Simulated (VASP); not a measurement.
# Re4F in VASP: further runs, part 2 of 2

VASP 6.6.1. Earlier steps stand in the parts before.

### 4 Single point, PBEsol

Input file INCAR:

```
PREC = Accurate ; ENCUT = 520
EDIFF = 1E-7 ; ISMEAR = 0
SIGMA = 0.1 ; LREAL = F
LASPH = T ; NELM = 100
ALGO = Normal ; ISIF = 2
LWAVE = F ; LCHARG = F
LDIPOL = T ; IDIPOL = 3
DIPOL = 0.5 0.5 0.494 ; GGA = PS
NBANDS = 26
```

Input file KPOINTS:

```
regular mesh
0
Gamma
  10 10 1
```

Input file POSCAR:

```
Re4F
1.0
    2.7439667418      0.0000000000      0.0000000000
    0.0000000000      2.7439667418      0.0000000000
    0.0000000000      0.0000000000     24.8208324714
Re F
4 1
Direct
    0.5000000000      0.5000000000      0.3424542674
    0.0000000000      0.0000000000      0.4206255975
    0.5000000000      0.5000000000      0.4980989734
    0.0000000000      0.0000000000      0.5724782792
    0.0000000000      0.0000000000      0.6350869123
```

Potentials or basis: VASP PAW PBE potentials, release 64 (Re, F).

On the command line:

```sh
> cat potpaw_PBE.64/Re/POTCAR potpaw_PBE.64/F/POTCAR > POTCAR
> mpirun -np 1 vasp_std > vasp.out
```

OUTCAR:

```text
PREC = Accurate
   ENCUT = 520
   EDIFF = 1E-7
   ISMEAR = 0
   LREAL = F
   LASPH = T
   NELM = 100
   ISIF = 2
   GGA = PS

 ion  position               nearest neighbor table
   1  0.500  0.500  0.342-   2 2.74   2 2.74   2 2.74   2 2.74
   2  0.000  0.000  0.421-   3 2.73   3 2.73   3 2.73   3 2.73   1 2.74   1 2.74   1 2.74   1 2.74

   3  0.500  0.500  0.498-   4 2.68   4 2.68   4 2.68   4 2.68   2 2.73   2 2.73   2 2.73   2 2.73

   4  0.000  0.000  0.572-   5 1.55   3 2.68   3 2.68   3 2.68   3 2.68
   5  0.000  0.000  0.635-   4 1.55

  LATTYP: Found a simple tetragonal cell.
 ALAT       =     2.7439667418
 C/A-ratio  =     9.0456025189

  Lattice vectors:

 A1 = (   2.7439667418,   0.0000000000,   0.0000000000)
 A2 = (   0.0000000000,   2.7439667418,   0.0000000000)
 A3 = (   0.0000000000,   0.0000000000,  24.8208324714)

Analysis of symmetry for initial positions (statically):
=====================================================================
 Subroutine PRICEL returns:
 Original cell was already a primitive cell.

 Routine SETGRP: Setting up the symmetry group for a
 simple tetragonal supercell.

 Subroutine GETGRP returns: Found  8 space group operations
 (whereof  8 operations were pure point group operations)
 out of a pool of 16 trial point group operations.

The static configuration has the point symmetry C_4v.

Analysis of symmetry for dynamics (positions and initial velocities):
=====================================================================
 Subroutine PRICEL returns:
 Original cell was already a primitive cell.

 Routine SETGRP: Setting up the symmetry group for a
 simple tetragonal supercell.

[... 128 lines left out ...]
  Fermi-wavevector in a.u.,A,eV,Ry     =   0.936640  1.769994 11.936324  0.877295
  Thomas-Fermi vector in A             =   2.063670
   LORBIT       =      0    0 simple, 1 ext, 2 COOP (PROOUT), +10 PAW based schemes
   GGA     = PS    functional components
   LHFCALC =     F    Hartree Fock is set to
   AEXX    =    0.0000 exact exchange contribution
   IVDW    =     0    specifies the selected vdW correction
   LEPSILON=     F    determine dielectric tensor
   LRPA    =     F    only Hartree local field effects (RPA)
 non-spin polarized calculation
 Gauss-broadening in eV      SIGMA  =   0.10
  energy-cutoff  :      520.00
  volume of cell :      186.88
 maximum number of plane-waves:      5071
   NGX = 11   NGY = 11   NGZ = 93

 dipolmoment           0.000000      0.000000      0.081099 electrons x Angstroem

 number of electron      35.0000011 magnetization

 dipolmoment           0.000000      0.000000     -0.035317 electrons x Angstroem

 Free energy of the ion-electron system (eV)
  ---------------------------------------------------
  ext. energy  EPLUGINS =         0.00000000
  ---------------------------------------------------
  free energy    TOTEN  =       -51.98852654 eV

  energy without entropy =      -51.95537606  energy(sigma->0) =      -51.97195130

 E-fermi :  -0.1005     XC(G=0):  -5.4958

 val. band max:       -0.1065641543   @ k =   0.1000   0.0000   0.0000
 cond. band min:      -0.0396299662   @ k =   0.3000   0.2000   0.0000
 fundamental gap:      0.0669341881
 Fermi energy:        -0.1004754835

 k-point     1 :       0.0000    0.0000    0.0000
  band No.  band energies     occupation
      1     -27.6755      2.00000
      2     -10.3566      2.00000
      3      -9.4885      2.00000
      4      -8.7156      2.00000
      5      -8.7156      2.00000
      6      -7.9593      2.00000
[... 598 lines left out ...]
     25       4.7496      0.00000
     26       5.7525      0.00000

------------------------ aborting loop because EDIFF is reached ----------------------------------------

 vacuum level on the upper side and lower side of the slab       (xc-potential included)        -0.426         0.405

  FORCE on cell =-STRESS in cart. coord.  units (eV):
  Direction    XX          YY          ZZ          XY          YZ          ZX
  --------------------------------------------------------------------------------------
  -------------------------------------------------------------------------------------
  Total       -1.1195896     -1.1195896     34.1733663      0.0000000      0.0000000     -0.0000000
  in kB       -9.5983238     -9.5983238    292.9707851      0.0000000      0.0000000     -0.0000000
  external PRESSURE =      91.2580458 kB  Pullay stress =       0.0000000 kB

 VOLUME and BASIS-vectors are now :
 -----------------------------------------------------------------------------
  energy-cutoff  :      520.00
  volume of cell :      186.88
      direct lattice vectors                 reciprocal lattice vectors
     2.743966742  0.000000000  0.000000000     0.364435904  0.000000000  0.000000000
     0.000000000  2.743966742  0.000000000     0.000000000  0.364435904  0.000000000
     0.000000000  0.000000000 24.820832471     0.000000000  0.000000000  0.040288737

 POSITION                                       TOTAL-FORCE (eV/Angst)
 -----------------------------------------------------------------------------------
      1.37198      1.37198      8.50000         0.000000      0.000000      1.067937
      0.00000      0.00000     10.44028         0.000000      0.000000     -0.990249
      1.37198      1.37198     12.36323         0.000000      0.000000     -0.402025
      0.00000      0.00000     14.20939         0.000000      0.000000    -22.784256
      0.00000      0.00000     15.76339        -0.000000      0.000000     23.108593
 -----------------------------------------------------------------------------------
    total drift:                               -0.000000      0.000000     -0.000637

  FREE ENERGIE OF THE ION-ELECTRON SYSTEM (eV)
  ---------------------------------------------------
  free  energy   TOTEN  =       -51.9885265403 eV

  energy  without entropy=      -51.9553760613  energy(sigma->0) =      -51.97195130

 vacuum level on the upper side and lower side of the slab         4.003         4.848
```

Run time: 2.4 min. Hardware: 1 thread of AMD EPYC 9R14 (Zen 4), shared host; peak memory 0.27 GiB.

Results:

- Free energy: -51.9885 eV
- Largest force: 23.109 eV/Å
- Band gap on the k mesh: zero (an odd number of electrons rules out a gap without spin polarisation)

Forces on the atoms (eV/Å):
```
Re    0.000   0.000   1.068
Re    0.000   0.000  -0.990
Re    0.000   0.000  -0.402
Re    0.000   0.000 -22.784
F     0.000   0.000  23.109
```

Caveat: the PAW data sets were made with another functional, which shifts forces and pressure a little; spin-orbit coupling is left out, which moves the levels of the heavy elements.

### 5 Single point, PBEsol

Input file INCAR:

```
SYSTEM = Re4F
ALGO = Normal
DIPOL = 0.5 0.5 0.502
EDIFF = 1E-6
ENCUT = 520
GGA = PS
IDIPOL = 3
ISIF = 2
ISMEAR = 0
LASPH = .TRUE.
LCHARG = .FALSE.
LDIPOL = .TRUE.
LREAL = .FALSE.
LWAVE = .FALSE.
NBANDS = 26
NELM = 100
PREC = Accurate
SIGMA = 0.1
```

Input file KPOINTS:

```
k-points
0
G
  10 10 1
  0 0 0
```

POSCAR: that of step 4 with these lines changed.

```diff
@@ -12,2 +12,2 @@
     0.0000000000      0.0000000000      0.5724782792
-    0.0000000000      0.0000000000      0.6350869123
+    0.0000000000      0.0000000000      0.6753756496
```

On the command line:

```sh
> cat potpaw_PBE.64/Re/POTCAR potpaw_PBE.64/F/POTCAR > POTCAR
> mpirun -np 1 vasp_std > vasp.out
```

It took 3.9 min on 1 thread of AMD EPYC 9R14 (Zen 4), shared host; peak memory 0.27 GiB.

The run converged. Its results:

```yaml
Free_energy: -52.2780 eV
Largest_force: 3.447 eV/Å
Band_gap_on_the_k_mesh: zero (an odd number of electrons rules out a gap without spin polarisation)
```

Forces in eV/Å, atoms in the order of the input:
```
Re   0.000  0.000  0.872
Re   0.000  0.000 -1.053
Re   0.000  0.000  0.400
Re   0.000  0.000  3.228
F    0.000  0.000 -3.447
```

Levels at points of the mesh, in eV from the Fermi level:
| k point | band 15 | band 16 | band 17 | band 18 | band 19 | band 20 | band 21 | band 22 |
| --- | --- | --- | --- | --- | --- | --- | --- | --- |
| (0.00, 0.00, 0.00) | -0.29 | -0.01 | -0.01 | 0.00 | 0.77 | 1.43 | 1.53 | 1.86 |
| (0.50, 0.00, 0.00) | -1.16 | -0.64 | -0.51 | 0.04 | 0.19 | 0.53 | 1.87 | 1.91 |
| (0.50, 0.50, 0.00) | 0.89 | 1.44 | 2.13 | 2.13 | 2.98 | 3.24 | 4.41 | 4.41 |

Caveat: the PAW data sets were made with another functional, which shifts forces and pressure a little; spin-orbit coupling is left out, which moves the levels of the heavy elements.

### 6 Single point, PBEsol

Input file INCAR:

```
SYSTEM = Re4F
PREC     = Accurate       ! precision mode
ENCUT    = 520            ! plane-wave cutoff, eV
EDIFF    = 1E-6           ! SCF threshold, eV
ISMEAR   = 0              ! smearing method
SIGMA    = 0.1            ! smearing width, eV
LREAL    = .FALSE.        ! projectors in reciprocal space
LASPH    = .TRUE.         ! aspherical terms in the spheres
NELM     = 100            ! most SCF steps
ALGO     = Normal         ! electronic algorithm
ISIF     = 2              ! what is computed and relaxed
LWAVE    = .FALSE.        ! write WAVECAR
LCHARG   = .FALSE.        ! write CHGCAR
LDIPOL   = .TRUE.       
IDIPOL   = 3            
DIPOL    = 0.5 0.5 0.492
GGA      = PS             ! functional
NBANDS   = 26             ! bands
```

Input file KPOINTS:

```
regular mesh
0
G
  10 10 1
  0 0 0
```

POSCAR: that of step 5 with these lines changed.

```diff
@@ -12,2 +12,2 @@
     0.0000000000      0.0000000000      0.5724782792
-    0.0000000000      0.0000000000      0.6753756496
+    0.0000000000      0.0000000000      0.6250147279
```

Potentials or basis: VASP PAW PBE potentials, release 64 (Re, F).

On the command line:

```sh
> cat potpaw_PBE.64/Re/POTCAR potpaw_PBE.64/F/POTCAR > POTCAR
> mpirun -np 1 vasp_std > vasp.out
```

It took 4 min on 1 thread of AMD EPYC 9R14 (Zen 4), shared host; peak memory 0.28 GiB.

It converged, with:

* Free energy: -39.9572 eV
* Largest force: 81.195 eV/Å
* Band gap on the k mesh: zero (an odd number of electrons rules out a gap without spin polarisation)

Forces on the atoms (eV/Å):
```
Re    0.000   0.000   1.065
Re    0.000   0.000  -0.726
Re    0.000   0.000  -1.609
Re    0.000   0.000 -79.925
F     0.000   0.000  81.195
```

Levels at points of the mesh, in eV from the Fermi level:
```tsv
k point	band 16	band 17	band 18	band 19	band 20	band 21
(0.00, 0.00, 0.00)	0.02	0.03	0.03	0.22	0.40	1.05
(0.50, 0.00, 0.00)	-1.12	-1.01	-0.42	0.40	1.31	1.74
(0.50, 0.50, 0.00)	2.10	2.66	2.66	2.69	3.67	4.60
```

Caveat: atoms lie so close that the PAW spheres overlap strongly, which falsifies energies and pressures; the PAW data sets were made with another functional, which shifts forces and pressure a little; spin-orbit coupling is left out, which moves the levels of the heavy elements.

### 7 The runs side by side

| cell | gap on the mesh (eV) | largest force (eV/Å) |
| --- | --- | --- |
| as given, atomic positions A | none | 1.07 |
| as given, atomic positions B | none | 4.36 |
| as given, atomic positions C | none | 23.11 |
| as given, atomic positions D | none | 3.45 |
| as given, atomic positions E | none | 81.20 |

Alike in all rows: task single point; level PBEsol; potentials or basis VASP PAW PBE potentials, release 64 (Re, F); no spin polarisation; k mesh 10 × 10 × 1; cutoff (eV) 520; smearing gaussian 0.1 eV.

Caveats: the PAW data sets were made with another functional, which shifts forces and pressure a little; spin-orbit coupling is left out, which moves the levels of the heavy elements; atoms lie so close that the PAW spheres overlap strongly, which falsifies energies and pressures (at least some runs).

Total energies depend on the potentials used, so only differences within one code and one set of settings carry meaning.

The gap in the log of VASP goes by the Fermi energy; the results here count the filled bands.